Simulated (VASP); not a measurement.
# TaRu (P4/mmm) in VASP: notebook

TaRu is run at these levels: PBEsol; tasks: single point.

Program: VASP 6.6.1. These are calculated values, not measurements. Logs are shortened: lines on timing, memory, paths and dates and some standing lists are left out, and cuts for length are marked.

**1. The cell of the first run**

The structure is tetragonal, space group P4/mmm (No. 123). The conventional cell has a = 3.232 Å, b = 3.232 Å, c = 3.033 Å, α = 90.00°, β = 90.00°, γ = 90.00°. Ta (site symmetry 4/mmm) has 8 Ru at 2.74 Å and 6 Ta at 3.03 to 3.23 Å within 3.6 Å. Ru (site symmetry 4/mmm) has 8 Ta at 2.74 Å and 6 Ru at 3.03 to 3.23 Å within 3.6 Å.

**2. Single point, PBEsol**

INCAR

```
PREC     = Accurate       # precision mode
ENCUT    = 500            # plane-wave cutoff, eV
EDIFF    = 1E-6           # SCF threshold, eV
ISMEAR   = 0              # smearing method
SIGMA    = 0.1            # smearing width, eV
LREAL    = False          # projectors in reciprocal space
LASPH    = True           # aspherical terms in the spheres
NELM     = 120            # most SCF steps
ALGO     = Normal         # electronic algorithm
ISIF     = 2              # what is computed and relaxed
LWAVE    = False          # write WAVECAR
LCHARG   = False          # write CHGCAR
GGA      = PS             # functional
NBANDS   = 20             # bands
GGA_COMPAT= False
```

KPOINTS

```
Automatic mesh
0
Gamma
  11 11 11
```

POSCAR

```
TaRu
1.0
    3.2318822159      0.0000000000      0.0000000000
    0.0000000000      3.2318822159      0.0000000000
    0.0000000000      0.0000000000      3.0327723112
Ta Ru
1 1
Direct
    0.5000000000      0.5000000000      0.5000000000
    0.0000000000      0.0000000000      0.0000000000
```

Potentials or basis: VASP PAW PBE potentials, release 64 (Ta_pv, Ru_pv).

Started as:

```bash
$ cat potpaw_PBE.64/Ta_pv/POTCAR potpaw_PBE.64/Ru_pv/POTCAR > POTCAR
$ mpirun -np 1 vasp_std > vasp.out
```

OUTCAR:

```text
PREC = Accurate
   ENCUT = 500
   EDIFF = 1E-6
   ISMEAR = 0
   LREAL = False
   LASPH = True
   NELM = 120
   ISIF = 2
   GGA = PS

 ion  position               nearest neighbor table
   1  0.500  0.500  0.500-   2 2.74   2 2.74   2 2.74   2 2.74   2 2.74   2 2.74   2 2.74   2 2.74

   2  0.000  0.000  0.000-   1 2.74   1 2.74   1 2.74   1 2.74   1 2.74   1 2.74   1 2.74   1 2.74

  LATTYP: Found a simple tetragonal cell.
 ALAT       =     3.2318822159
 C/A-ratio  =     0.9383919675

  Lattice vectors:

 A1 = (   3.2318822159,   0.0000000000,   0.0000000000)
 A2 = (   0.0000000000,   3.2318822159,   0.0000000000)
 A3 = (   0.0000000000,   0.0000000000,   3.0327723112)

Analysis of symmetry for initial positions (statically):
=====================================================================
 Subroutine PRICEL returns:
 Original cell was already a primitive cell.

 Routine SETGRP: Setting up the symmetry group for a
 simple tetragonal supercell.

 Subroutine GETGRP returns: Found 16 space group operations
 (whereof 16 operations were pure point group operations)
 out of a pool of 16 trial point group operations.

The static configuration has the point symmetry D_4h.

Analysis of symmetry for dynamics (positions and initial velocities):
=====================================================================
 Subroutine PRICEL returns:
 Original cell was already a primitive cell.

 Routine SETGRP: Setting up the symmetry group for a
 simple tetragonal supercell.

 Subroutine GETGRP returns: Found 16 space group operations
 (whereof 16 operations were pure point group operations)
 out of a pool of 16 trial point group operations.

The dynamic configuration has the point symmetry D_4h.

 Subroutine INISYM returns: Found 16 space group operations
 (whereof 16 operations are pure point group operations),
 and found     1 'primitive' translations

----------------------------------------------------------------------------------------

                                     Primitive cell

  volume of cell :      31.6775

  direct lattice vectors                    reciprocal lattice vectors
     3.231882216  0.000000000  0.000000000     0.309417217  0.000000000  0.000000000
     0.000000000  3.231882216  0.000000000     0.000000000  0.309417217  0.000000000
     0.000000000  0.000000000  3.032772311     0.000000000  0.000000000  0.329731314

  length of vectors
     3.231882216  3.231882216  3.032772311     0.309417217  0.309417217  0.329731314

  position of ions in fractional coordinates (direct lattice)
     0.500000000  0.500000000  0.500000000
     0.000000000  0.000000000  0.000000000

  ion indices of the primitive-cell ions
   primitive index   ion index
                 1           1
                 2           2

----------------------------------------------------------------------------------------

 KPOINTS: Automatic mesh

Automatic generation of k-mesh.
 Grid dimensions read from file:
 generate k-points for:   11   11   11

 Generating k-lattice:

  Cartesian coordinates                     Fractional coordinates (reciprocal lattice)
     0.028128838  0.000000000  0.000000000     0.090909091  0.000000000  0.000000000
     0.000000000  0.028128838  0.000000000     0.000000000  0.090909091  0.000000000
     0.000000000  0.000000000  0.029975574     0.000000000  0.000000000  0.090909091

  Length of vectors
     0.028128838  0.028128838  0.029975574

  Shift w.r.t. Gamma in fractional coordinates (k-lattice)
     0.000000000  0.000000000  0.000000000

 Subroutine IBZKPT returns following result:
 ===========================================

 Found    126 irreducible k-points:

 Following reciprocal coordinates:
            Coordinates               Weight
  0.000000  0.000000  0.000000      1.000000
  0.090909  0.000000  0.000000      4.000000
  0.181818  0.000000  0.000000      4.000000
  0.272727  0.000000  0.000000      4.000000
  0.363636  0.000000  0.000000      4.000000
  0.454545  0.000000  0.000000      4.000000
[... 16 lines left out ...]
  0.090909  0.000000  0.090909      8.000000
  0.181818  0.000000  0.090909      8.000000
 [... further k-points ...]
   k-points           NKPTS =    126   k-points in BZ     NKDIM =    126   number of bands    NBANDS=     20
   number of dos      NEDOS =    301   number of ions     NIONS =      2
   total plane-waves  NPLWV =  13824
   dimension x,y,z NGX =    24 NGY =   24 NGZ =   24
   dimension x,y,z NGXF=    48 NGYF=   48 NGZF=   48
   ions per type =               1   1
   NGX,Y,Z   is equivalent  to a cutoff of  12.35, 12.35, 13.16 a.u.
   NGXF,Y,Z  is equivalent  to a cutoff of  24.69, 24.69, 26.31 a.u.
 SYSTEM =  unknown system
   PREC   = accura    normal or accurate (medium, high low for compatibility)
   ISTART =      0    job   : 0-new  1-cont  2-samecut
   ICHARG =      2    charge: 1-file 2-atom 10-const
   ISPIN  =      1    spin polarized calculation?
   LNONCOLLINEAR =      F non collinear calculations
   LSORBIT =      F    spin-orbit coupling
   LASPH  =      T    aspherical Exc in radial PAW
   ENCUT  =  500.0 eV  36.75 Ry    6.06 a.u.   5.89  5.89  5.53*2*pi/ulx,y,z
   NELM   =    120;   NELMIN=  2; NELMDL= -5     # of ELM steps
   EDIFF  = 0.1E-05   stopping-criterion for ELM
   LREAL  =      F    real-space projection
   EDIFFG = 0.1E-04   stopping-criterion for IOM
   NSW    =      0    number of steps for IOM
   IBRION =     -1    ionic relax: 0-MD 1-quasi-New 2-CG
   NFREE  =      0    steps in history (QN), initial steepest desc. (CG)
   ISIF   =      2    stress and relaxation
   ISYM   =      2    0-nonsym 1-usesym 2-fastsym
   POTIM  = 0.5000    time-step for ionic-motion
   TEBEG  =    0.0;   TEEND  =   0.0 temperature during run
   PSTRESS=    0.0 pullay stress
   NELECT =      25.0000    total number of electrons
   NUPDOWN=      -1.0000    fix difference up-down
   EMIN   =  10.00;   EMAX   =-10.00  energy-range for DOS
   EFERMI =   0.00;   METHOD = LEGACY
   ISMEAR =     0;   SIGMA  =   0.10  broadening in eV -4-tet -1-fermi 0-gaus
   EFERMI_NEDOS =   21; number of points for ismear=-14 and -15
   IALGO  =     38    algorithm
   IMIX   =      4    mixing-type and parameters
     AMIX     =   0.40;   BMIX     =  1.00
     AMIX_MAG =   1.60;   BMIX_MAG =  1.00
  volume/ion in A,a.u.               =      15.84       106.89
  Fermi-wavevector in a.u.,A,eV,Ry     =   1.512880  2.858929 31.141104  2.288807
  Thomas-Fermi vector in A             =   2.622746
   LORBIT       =      0    0 simple, 1 ext, 2 COOP (PROOUT), +10 PAW based schemes
   GGA     = PS    functional components
   LHFCALC =     F    Hartree Fock is set to
   AEXX    =    0.0000 exact exchange contribution
   IVDW    =     0    specifies the selected vdW correction
   LEPSILON=     F    determine dielectric tensor
   LRPA    =     F    only Hartree local field effects (RPA)
 non-spin polarized calculation
 Gauss-broadening in eV      SIGMA  =   0.10
  energy-cutoff  :      500.00
  volume of cell :       31.68
 maximum number of plane-waves:       819
 NGX is ok and might be reduce to    24
   NGX = 11   NGY = 11   NGZ = 11

 number of electron      25.0000004 magnetization

 Free energy of the ion-electron system (eV)
  ---------------------------------------------------
  ext. energy  EPLUGINS =         0.00000000
  ---------------------------------------------------
  free energy    TOTEN  =       -23.23681146 eV

  energy without entropy =      -23.22222796  energy(sigma->0) =      -23.22951971

 E-fermi :   9.3167     XC(G=0): -13.3860

 val. band max:        9.3006285058   @ k =   0.3636   0.2727   0.0909
 cond. band min:       9.3167542927   @ k =   0.0909   0.0000   0.2727
 fundamental gap:      0.0161257868
 Fermi energy:         9.3166572738

 k-point     1 :       0.0000    0.0000    0.0000
  band No.  band energies     occupation
      1     -33.7361      2.00000
      2     -33.7361      2.00000
      3     -33.6612      2.00000
      4     -25.5866      2.00000
      5     -25.5866      2.00000
      6     -25.4835      2.00000
[... 12 lines left out ...]
     19      16.9082      0.00000
     20      18.7134      0.00000

 k-point     2 :       0.0909    0.0000    0.0000
  band No.  band energies     occupation
      1     -33.7422      2.00000
      2     -33.7346      2.00000
      3     -33.6601      2.00000
      4     -25.6103      2.00000
      5     -25.5874      2.00000
      6     -25.4837      2.00000
[... 12 lines left out ...]
     19      17.7735      0.00000
     20      19.3723      0.00000

 k-point     3 :       0.1818    0.0000    0.0000
  band No.  band energies     occupation
      1     -33.7583      2.00000
      2     -33.7307      2.00000
      3     -33.6569      2.00000
      4     -25.6734      2.00000
      5     -25.5896      2.00000
      6     -25.4840      2.00000
[... 12 lines left out ...]
     19      19.5038      0.00000
     20      19.6895      0.00000

 k-point     4 :       0.2727    0.0000    0.0000
  band No.  band energies     occupation
      1     -33.7793      2.00000
      2     -33.7254      2.00000
      3     -33.6528      2.00000
      4     -25.7549      2.00000
      5     -25.5924      2.00000
      6     -25.4845      2.00000
[... 12 lines left out ...]
     19      19.6896      0.00000
     20      21.4882      0.00000

 k-point     5 :       0.3636    0.0000    0.0000
  band No.  band energies     occupation
      1     -33.7986      2.00000
      2     -33.7206      2.00000
      3     -33.6489      2.00000
      4     -25.8289      2.00000
      5     -25.5949      2.00000
      6     -25.4849      2.00000
[... 12 lines left out ...]
     19      19.6896      0.00000
     20      22.3567      0.00000
[... 353 lines left out ...]
      6     -25.4613      2.00000
[... 12 lines left out ...]
     19      18.0538      0.00000
     20      19.6833      0.00000

 k-point    22 :       0.0000    0.0000    0.0909
  band No.  band energies     occupation
      1     -33.7340      2.00000
      2     -33.7340      2.00000
      3     -33.6743      2.00000
      4     -25.5855      2.00000
      5     -25.5855      2.00000
      6     -25.5247      2.00000
[... 12 lines left out ...]
     19      17.8571      0.00000
     20      18.0194      0.00000

 k-point    23 :       0.0909    0.0000    0.0909
  band No.  band energies     occupation
      1     -33.7403      2.00000
      2     -33.7325      2.00000
      3     -33.6733      2.00000
      4     -25.6091      2.00000
      5     -25.5861      2.00000
      6     -25.5238      2.00000
[... 12 lines left out ...]
     19      18.4236      0.00000
     20      18.6861      0.00000

 k-point    24 :       0.1818    0.0000    0.0909
  band No.  band energies     occupation
      1     -33.7570      2.00000
      2     -33.7287      2.00000
      3     -33.6705      2.00000
      4     -25.6708      2.00000
      5     -25.5876      2.00000
      6     -25.5224      2.00000
[... 12 lines left out ...]
     19      19.6871      0.00000
     20      19.8209      0.00000

 [... further k-points ...]

------------------------ aborting loop because EDIFF is reached ----------------------------------------

  FORCE on cell =-STRESS in cart. coord.  units (eV):
  Direction    XX          YY          ZZ          XY          YZ          ZX
  --------------------------------------------------------------------------------------
  -------------------------------------------------------------------------------------
  Total       -1.1803225     -1.1803225     -0.9756147      0.0000000      0.0000000      0.0000000
  in kB      -59.6980867    -59.6980867    -49.3444221      0.0000000      0.0000000      0.0000000
  external PRESSURE =     -56.2468651 kB  Pullay stress =       0.0000000 kB

 VOLUME and BASIS-vectors are now :
 -----------------------------------------------------------------------------
  energy-cutoff  :      500.00
  volume of cell :       31.68
      direct lattice vectors                 reciprocal lattice vectors
     3.231882216  0.000000000  0.000000000     0.309417217  0.000000000  0.000000000
     0.000000000  3.231882216  0.000000000     0.000000000  0.309417217  0.000000000
     0.000000000  0.000000000  3.032772311     0.000000000  0.000000000  0.329731314

 POSITION                                       TOTAL-FORCE (eV/Angst)
 -----------------------------------------------------------------------------------
      1.61594      1.61594      1.51639         0.000000      0.000000      0.000000
      0.00000      0.00000      0.00000         0.000000      0.000000      0.000000
 -----------------------------------------------------------------------------------
    total drift:                                0.000000      0.000000     -0.000000

  FREE ENERGIE OF THE ION-ELECTRON SYSTEM (eV)
  ---------------------------------------------------
  free  energy   TOTEN  =       -23.2368114623 eV

  energy  without entropy=      -23.2222279641  energy(sigma->0) =      -23.22951971
```

Wall time 71 s (1 thread of Intel Xeon 8259CL, shared host); peak memory 0.2 GiB.

What came out:

| Quantity | Value |
| --- | --- |
| Free energy | -23.2368 eV |
| Pressure | -5.6 GPa |

Stress tensor (GPa, compression positive):
```
-5.97  0.00  0.00
 0.00 -5.97  0.00
 0.00  0.00 -4.93
```

Levels at points of the mesh, in eV from the Fermi level:
```csv
k point,band 9,band 10,band 11,band 12,band 13,band 14,band 15,band 16
"(0.00, 0.00, 0.00)",-5.82,-2.68,-2.06,-2.06,0.59,1.52,4.20,4.20
```

Caveat: the PAW data sets were made with another functional, which shifts forces and pressure a little; spin-orbit coupling is left out, which moves the levels of the heavy elements.

**3. Single point, PBEsol**

INCAR

```
SYSTEM = TaRu
ALGO     = Normal         ! electronic algorithm
EDIFF    = 1E-6           ! SCF threshold, eV
ENCUT    = 500            ! plane-wave cutoff, eV
GGA      = PS             ! functional
GGA_COMPAT= .False.      
ISIF     = 2              ! what is computed and relaxed
ISMEAR   = 0              ! smearing method
LASPH    = .True.         ! aspherical terms in the spheres
LCHARG   = .False.        ! write CHGCAR
LREAL    = .False.        ! projectors in reciprocal space
LWAVE    = .False.        ! write WAVECAR
NBANDS   = 20             ! bands
NELM     = 120            ! most SCF steps
PREC     = Accurate       ! precision mode
SIGMA    = 0.1            ! smearing width, eV
```

KPOINTS

```
k-points
0
Gamma
  11 11 11
  0 0 0
```

POSCAR is that of step 2.

Potentials or basis: VASP PAW PBE potentials, release 64 (Ta_pv, Ru_pv).

Started as:

```bash
$ cat potpaw_PBE.64/Ta_pv/POTCAR potpaw_PBE.64/Ru_pv/POTCAR > POTCAR
$ mpirun -np 1 vasp_std > vasp.out
```

Wall time 70 s (1 thread of Intel Xeon 8259CL, shared host); peak memory 0.19 GiB.

The run converged. Its results:

```
Free energy : -23.2368 eV
Pressure    : -5.6 GPa
```

Stress tensor (GPa, compression positive):
```
-5.97  0.00  0.00
 0.00 -5.97  0.00
 0.00  0.00 -4.93
```

Levels at points of the mesh, in eV from the Fermi level:
| k point | band 8 | band 9 | band 10 | band 11 | band 12 | band 13 | band 14 | band 15 | band 16 | band 17 |
| --- | --- | --- | --- | --- | --- | --- | --- | --- | --- | --- |
| (0.00, 0.00, 0.00) | -5.96 | -5.82 | -2.68 | -2.06 | -2.06 | 0.59 | 1.52 | 4.20 | 4.20 | 4.27 |

Caveat: the PAW data sets were made with another functional, which shifts forces and pressure a little; spin-orbit coupling is left out, which moves the levels of the heavy elements.
